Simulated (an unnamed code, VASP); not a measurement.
**In in two plane-wave programs**

Aim: how closely do two programs agree when they are given the same cell, functional and k mesh? The cell is taken from a series of runs on this material, whose earlier steps may have relaxed, scaled, displaced or heated it; both programs get it as it stands.

Program: the unnamed code. Level of theory: plane waves, with VASP 6.6.1 beside it; PBE. Results are calculated unless marked as measured.

**1. Starting point**

It takes space group I4/mmm (No. 139, tetragonal). Conventional cell: a = 3.346 Å, b = 3.346 Å, c = 4.923 Å, α = 90.00°, β = 90.00°, γ = 90.00°. Nearest to In lie 12 In at 3.35 to 3.41 Å.

As a file:

```
In
1.0
    -1.67282    1.67282    2.46162
     1.67282   -1.67282    2.46162
     1.67282    1.67282   -2.46162
In
1
Direct
  0.00000 0.00000 0.00000
```

**2. VASP: elastic constants, PBE**

Elastic constants are differences of stresses under small strains, so they test the stress and the mesh.

Lines of VASP's logs that name or quote its potential files are left out.

INCAR

```
SYSTEM = In
PREC = Accurate
ENCUT = 500
EDIFF = 1E-08
NELM = 120
ISMEAR = -1
SIGMA = 0.15
LREAL = .FALSE.
ALGO = Normal
GGA = PE
NBANDS = 12
LORBIT = 11
LWAVE = .FALSE.
LCHARG = .FALSE.
ISIF = 3
IBRION = 6
NFREE = 2
POTIM = 0.015
NSW = 1
LASPH = .TRUE.
GGA_COMPAT = .FALSE.
KPAR = 2
```

POSCAR

```
In
1.0
   -1.6728236636      1.6728236636      2.4616185195
    1.6728236636     -1.6728236636      2.4616185195
    1.6728236636      1.6728236636     -2.4616185195
In
1
Direct
    0.0000000000      0.0000000000      0.0000000000
```

KPOINTS

```
Automatic mesh
0
Gamma
22 22 22
0 0 0
```

PAW data sets: In_d (PBE family, release 64).

On the command line:

```sh
$ mpirun -np 2 vasp_std
```

Numbers of over 12 decimals in the logs are rounded to 6 here.

The log of the run:

```text
[banner, memory and clock lines left out]
running    2 mpi-ranks, on    1 nodes
 distrk:  each k-point on    1 cores,    2 groups
 distr:  one band on    1 cores,    1 groups

 POSCAR found type information on POSCAR In
 POSCAR found :  1 types and       1 ions
 LDA part: xc-table for (Slater+PW92), standard interpolation
 POSCAR, INCAR and KPOINTS ok, starting setup
 FFT: planning ... GRIDC
 FFT: planning ... GRID_SOFT
 FFT: planning ... GRID
 WAVECAR not read
 entering main loop
       N       E                     dE             d eps       ncg     rms          rms(c)
DAV:   1     0.773158960515E+02    0.77316E+02   -0.61287E+03 20384   0.130E+03
DAV:   2     0.118148218735E+01   -0.76134E+02   -0.74230E+02 20916   0.286E+02
DAV:   3    -0.251112963021E+01   -0.36926E+01   -0.36803E+01 23976   0.636E+01
DAV:   4    -0.259738522878E+01   -0.86256E-01   -0.86229E-01 25492   0.980E+00
DAV:   5    -0.260137462448E+01   -0.39894E-02   -0.39893E-02 27764   0.182E+00    0.205E+00
DAV:   6    -0.258142377229E+01    0.19951E-01   -0.32861E-02 25624   0.361E+00    0.102E+00
DAV:   7    -0.257771920418E+01    0.37046E-02   -0.10480E-02 26024   0.187E+00    0.236E-01
DAV:   8    -0.257752206307E+01    0.19714E-03   -0.82377E-04 28316   0.475E-01    0.310E-02
DAV:   9    -0.257752879070E+01   -0.67276E-05   -0.11209E-05 27080   0.458E-02    0.139E-02
DAV:  10    -0.257752962413E+01   -0.83343E-06   -0.12319E-06 22640   0.109E-02    0.155E-03
DAV:  11    -0.257752960974E+01    0.14385E-07   -0.47167E-08 26704   0.187E-03    0.103E-03
DAV:  12    -0.257752956229E+01    0.47450E-07   -0.37884E-09 15020   0.991E-04    0.908E-05
DAV:  13    -0.257752956032E+01    0.19759E-08   -0.44452E-10 13392   0.228E-04
   1 F= -.25775296E+01 E0= -.25597096E+01  d E =-.356399E-01
[... from here on, the cycles between the ionic steps are left out ...]
   2 F= -.25766523E+01 E0= -.25585262E+01  d E =-.362522E-01
   3 F= -.25766854E+01 E0= -.25591946E+01  d E =-.349815E-01
   9 F= -.25774987E+01 E0= -.25596853E+01  d E =-.356268E-01
  10 F= -.25773833E+01 E0= -.25595637E+01  d E =-.356392E-01
  11 F= -.25773833E+01 E0= -.25595637E+01  d E =-.356392E-01
  12 F= -.25773834E+01 E0= -.25595650E+01  d E =-.356369E-01
  13 F= -.25773835E+01 E0= -.25595650E+01  d E =-.356369E-01
  14 F= -.25775314E+01 E0= -.25597115E+01  d E =-.356399E-01
  15 F= -.25775314E+01 E0= -.25597115E+01  d E =-.356399E-01
  16 F= -.25775319E+01 E0= -.25597119E+01  d E =-.356399E-01
 Finite differences progress:
  Degree of freedom:   8/  8
  Displacement:        1/  2
  Total:              15/ 16
 bond charge predicted
       N       E                     dE             d eps       ncg     rms          rms(c)
DAV:   1    -0.256742983383E+01    0.10102E-01   -0.46591E+00 23552   0.152E+01    0.809E-02
DAV:   2    -0.257744906436E+01   -0.10019E-01   -0.10130E-01 25092   0.336E+00    0.476E-02
DAV:   3    -0.257754387424E+01   -0.94810E-04   -0.12553E-03 26052   0.314E-01    0.306E-02
DAV:   4    -0.257753751164E+01    0.63626E-05   -0.17549E-04 26120   0.228E-01    0.165E-02
DAV:   5    -0.257753251516E+01    0.49965E-05   -0.13309E-05 24648   0.656E-02    0.612E-03
DAV:   6    -0.257753180987E+01    0.70529E-06   -0.18317E-06 26752   0.238E-02    0.615E-04
DAV:   7    -0.257753189202E+01   -0.82151E-07   -0.83489E-08 24636   0.449E-03    0.477E-04
DAV:   8    -0.257753188420E+01    0.78169E-08   -0.58169E-09 12812   0.128E-03
  17 F= -.25775319E+01 E0= -.25597119E+01  d E =-.356399E-01
 Finite differences progress:
  Degree of freedom:   8/  8
  Displacement:        2/  2
  Total:              16/ 16
```

Parts of OUTCAR (step 2):

```text
ion  position               nearest neighbor table
   1  0.000  0.000  0.000-

  LATTYP: Found a body centered tetragonal cell.
 ALAT       =     3.3456473272
 C/A-ratio  =     1.4715349699

 Subroutine GETGRP returns: Found 16 space group operations
 (whereof 16 operations were pure point group operations)

The static configuration has the point symmetry D_4h.

 Found    834 irreducible k-points:

   k-points           NKPTS =    834   k-points in BZ     NKDIM =    834   number of bands    NBANDS=     12

   dimension x,y,z NGX =    28 NGY =   28 NGZ =   28
   dimension x,y,z NGXF=    56 NGYF=   56 NGZF=   56

   ENCUT  =  500.0 eV  36.75 Ry    6.06 a.u.   6.22  6.22  6.22*2*pi/ulx,y,z

   NELECT =      13.0000    total number of electrons

 k-points in reciprocal lattice and weights: Automatic mesh
   0.00000000  0.00000000  0.00000000       0.000
   0.04545455  0.00000000  0.00000000       0.001
   0.09090909  0.00000000  0.00000000       0.001
   0.13636364  0.00000000 -0.00000000       0.001
   0.18181818  0.00000000  0.00000000       0.001
   0.22727273  0.00000000 -0.00000000       0.001
   0.27272727  0.00000000 -0.00000000       0.001
   0.31818182  0.00000000 -0.00000000       0.001
   0.36363636  0.00000000  0.00000000       0.001
[...]
-0.45454545 -0.45454545  0.45454545       0.000
   0.50000000  0.50000000  0.50000000       0.000

 average (electrostatic) potential at core
       1 -94.3537

 E-fermi :   6.9514

 k-point     1 :       0.0000    0.0000    0.0000
  band No.  band energies     occupation
    ...
      2      -7.6206      2.00000
      3      -7.6206      2.00000
      4      -7.5135      2.00000
      5      -7.4651      2.00000
      6      -2.2455      2.00000
      7      17.0340      0.00000
      8      17.0340      0.00000
      9      17.1252      0.00000
     10      18.3728      0.00000
     11      20.4717      0.00000
    ...

 k-point     2 :       0.0455    0.0000    0.0000
  band No.  band energies     occupation
    ...
      2      -7.6202      2.00000
      3      -7.6175      2.00000
      4      -7.5135      2.00000
      5      -7.4660      2.00000
      6      -2.2022      2.00000
      7      16.4579      0.00000
      8      16.9664      0.00000
      9      16.9998      0.00000
     10      18.2193      0.00000
     11      20.6440      0.00000
    ...

 k-point     3 :       0.0909    0.0000    0.0000
  band No.  band energies     occupation
    ...
      2      -7.6188      2.00000
      3      -7.6090      2.00000
      4      -7.5126      2.00000
      5      -7.4679      2.00000
      6      -2.0717      2.00000
      7      15.1389      0.00000
      8      16.7426      0.00000
      9      16.7902      0.00000
     10      18.1052      0.00000
     11      21.0289      0.00000
    ...

  Total       -0.0044346     -0.0044346     -0.0044991      0.0000000      0.0000000      0.0000000
  in kB       -0.2578607     -0.2578607     -0.2616079      0.0000000      0.0000000      0.0000000
  external PRESSURE =      -0.2591098 kB  Pullay stress =       0.0000000 kB

  energy-cutoff  :      500.00
  volume of cell :       27.55
      direct lattice vectors                 reciprocal lattice vectors
    -1.672823664  1.672823664  2.461618519     0.000000000  0.298895820  0.203118394
     1.672823664 -1.672823664  2.461618519     0.298895820  0.000000000  0.203118394
     1.672823664  1.672823664 -2.461618519     0.298895820  0.298895820  0.000000000

 POSITION                                       TOTAL-FORCE (eV/Angst)
 -----------------------------------------------------------------------------------
      0.00000      0.00000     -0.01500        -0.000000     -0.000000     -0.000000
 -----------------------------------------------------------------------------------
    total drift:                                0.000000      0.000000      0.000013

  FREE ENERGIE OF THE ION-ELECTRON SYSTEM (eV)
  ---------------------------------------------------
  free  energy   TOTEN  =        -2.5775318842 eV

  energy  without entropy=       -2.5418919580  energy(sigma->0) =       -2.55971192

  SYMMETRIZED ELASTIC MODULI (kBar)
 Direction    XX          YY          ZZ          XY          YZ          ZX
 --------------------------------------------------------------------------------
 XX         445.4886    247.1487    341.2177     -0.0000     -0.0000      0.0000
 YY         247.1487    445.4886    341.2177     -0.0000     -0.0000      0.0000
 ZZ         341.2177    341.2177    362.5430      0.0000     -0.0000      0.0000
 XY          -0.0000     -0.0000      0.0000      9.7946      0.0000      0.0000
 YZ          -0.0000     -0.0000     -0.0000      0.0000     69.7667      0.0000
 ZX           0.0000      0.0000      0.0000      0.0000      0.0000     69.7667
 --------------------------------------------------------------------------------

 Eigenvectors and eigenvalues of the dynamical matrix
 ----------------------------------------------------

   1 f/i=    0.000000 THz     0.000000 2PiTHz    0.000000 cm-1     0.000000 meV
             X         Y         Z           dx          dy          dz
      0.000000  0.000000  0.000000     0.000000    0.000000    1.000000

   2 f/i=    0.000000 THz     0.000000 2PiTHz    0.000000 cm-1     0.000000 meV
             X         Y         Z           dx          dy          dz
      0.000000  0.000000  0.000000     0.000000    1.000000    0.000000

   3 f/i=    0.000000 THz     0.000000 2PiTHz    0.000000 cm-1     0.000000 meV
             X         Y         Z           dx          dy          dz
      0.000000  0.000000  0.000000     1.000000    0.000000    0.000000

 ELASTIC MODULI CONTR FROM IONIC RELAXATION (kBar)
 Direction    XX          YY          ZZ          XY          YZ          ZX
 --------------------------------------------------------------------------------
 XX           0.0000      0.0000      0.0000      0.0000      0.0000      0.0000
 YY           0.0000      0.0000      0.0000      0.0000      0.0000      0.0000
 ZZ           0.0000      0.0000      0.0000      0.0000      0.0000      0.0000
 XY           0.0000      0.0000      0.0000      0.0000      0.0000      0.0000
 YZ           0.0000      0.0000      0.0000      0.0000      0.0000      0.0000
 ZX           0.0000      0.0000      0.0000      0.0000      0.0000      0.0000
 --------------------------------------------------------------------------------

 TOTAL ELASTIC MODULI (kBar)
 Direction    XX          YY          ZZ          XY          YZ          ZX
 --------------------------------------------------------------------------------
 XX         445.4886    247.1487    341.2177     -0.0000     -0.0000      0.0000
 YY         247.1487    445.4886    341.2177     -0.0000     -0.0000      0.0000
 ZZ         341.2177    341.2177    362.5430      0.0000     -0.0000      0.0000
 XY          -0.0000     -0.0000      0.0000      9.7946      0.0000      0.0000
 YZ          -0.0000     -0.0000     -0.0000      0.0000     69.7667      0.0000
 ZX           0.0000      0.0000      0.0000      0.0000      0.0000     69.7667
 --------------------------------------------------------------------------------

 total charge
# of ion       s       p       d       tot
------------------------------------------
    1        1.005   0.462   9.846  11.314

[... 3 further parts left out ...]
```

Levels, forces or a CONTCAR printed for this step are those of its last displaced cell, not of the structure at rest.

(Continued in part 2 of 2.)

[Lines on the potential files, build, host, timing and source positions are cut from VASP's logs without a mark.]

[Logs are printed without paths, hosts, clocks, repeated set-up lines and the standing remarks that a program may print on its own settings, such as how far it seeks lower states.]

[Hosts, paths, dates, database ids (printed as entryN), source tags and the programs' standing remarks are cut or masked in the printed files.]

[VASP runs that did not converge can be left out without a line of their own.]
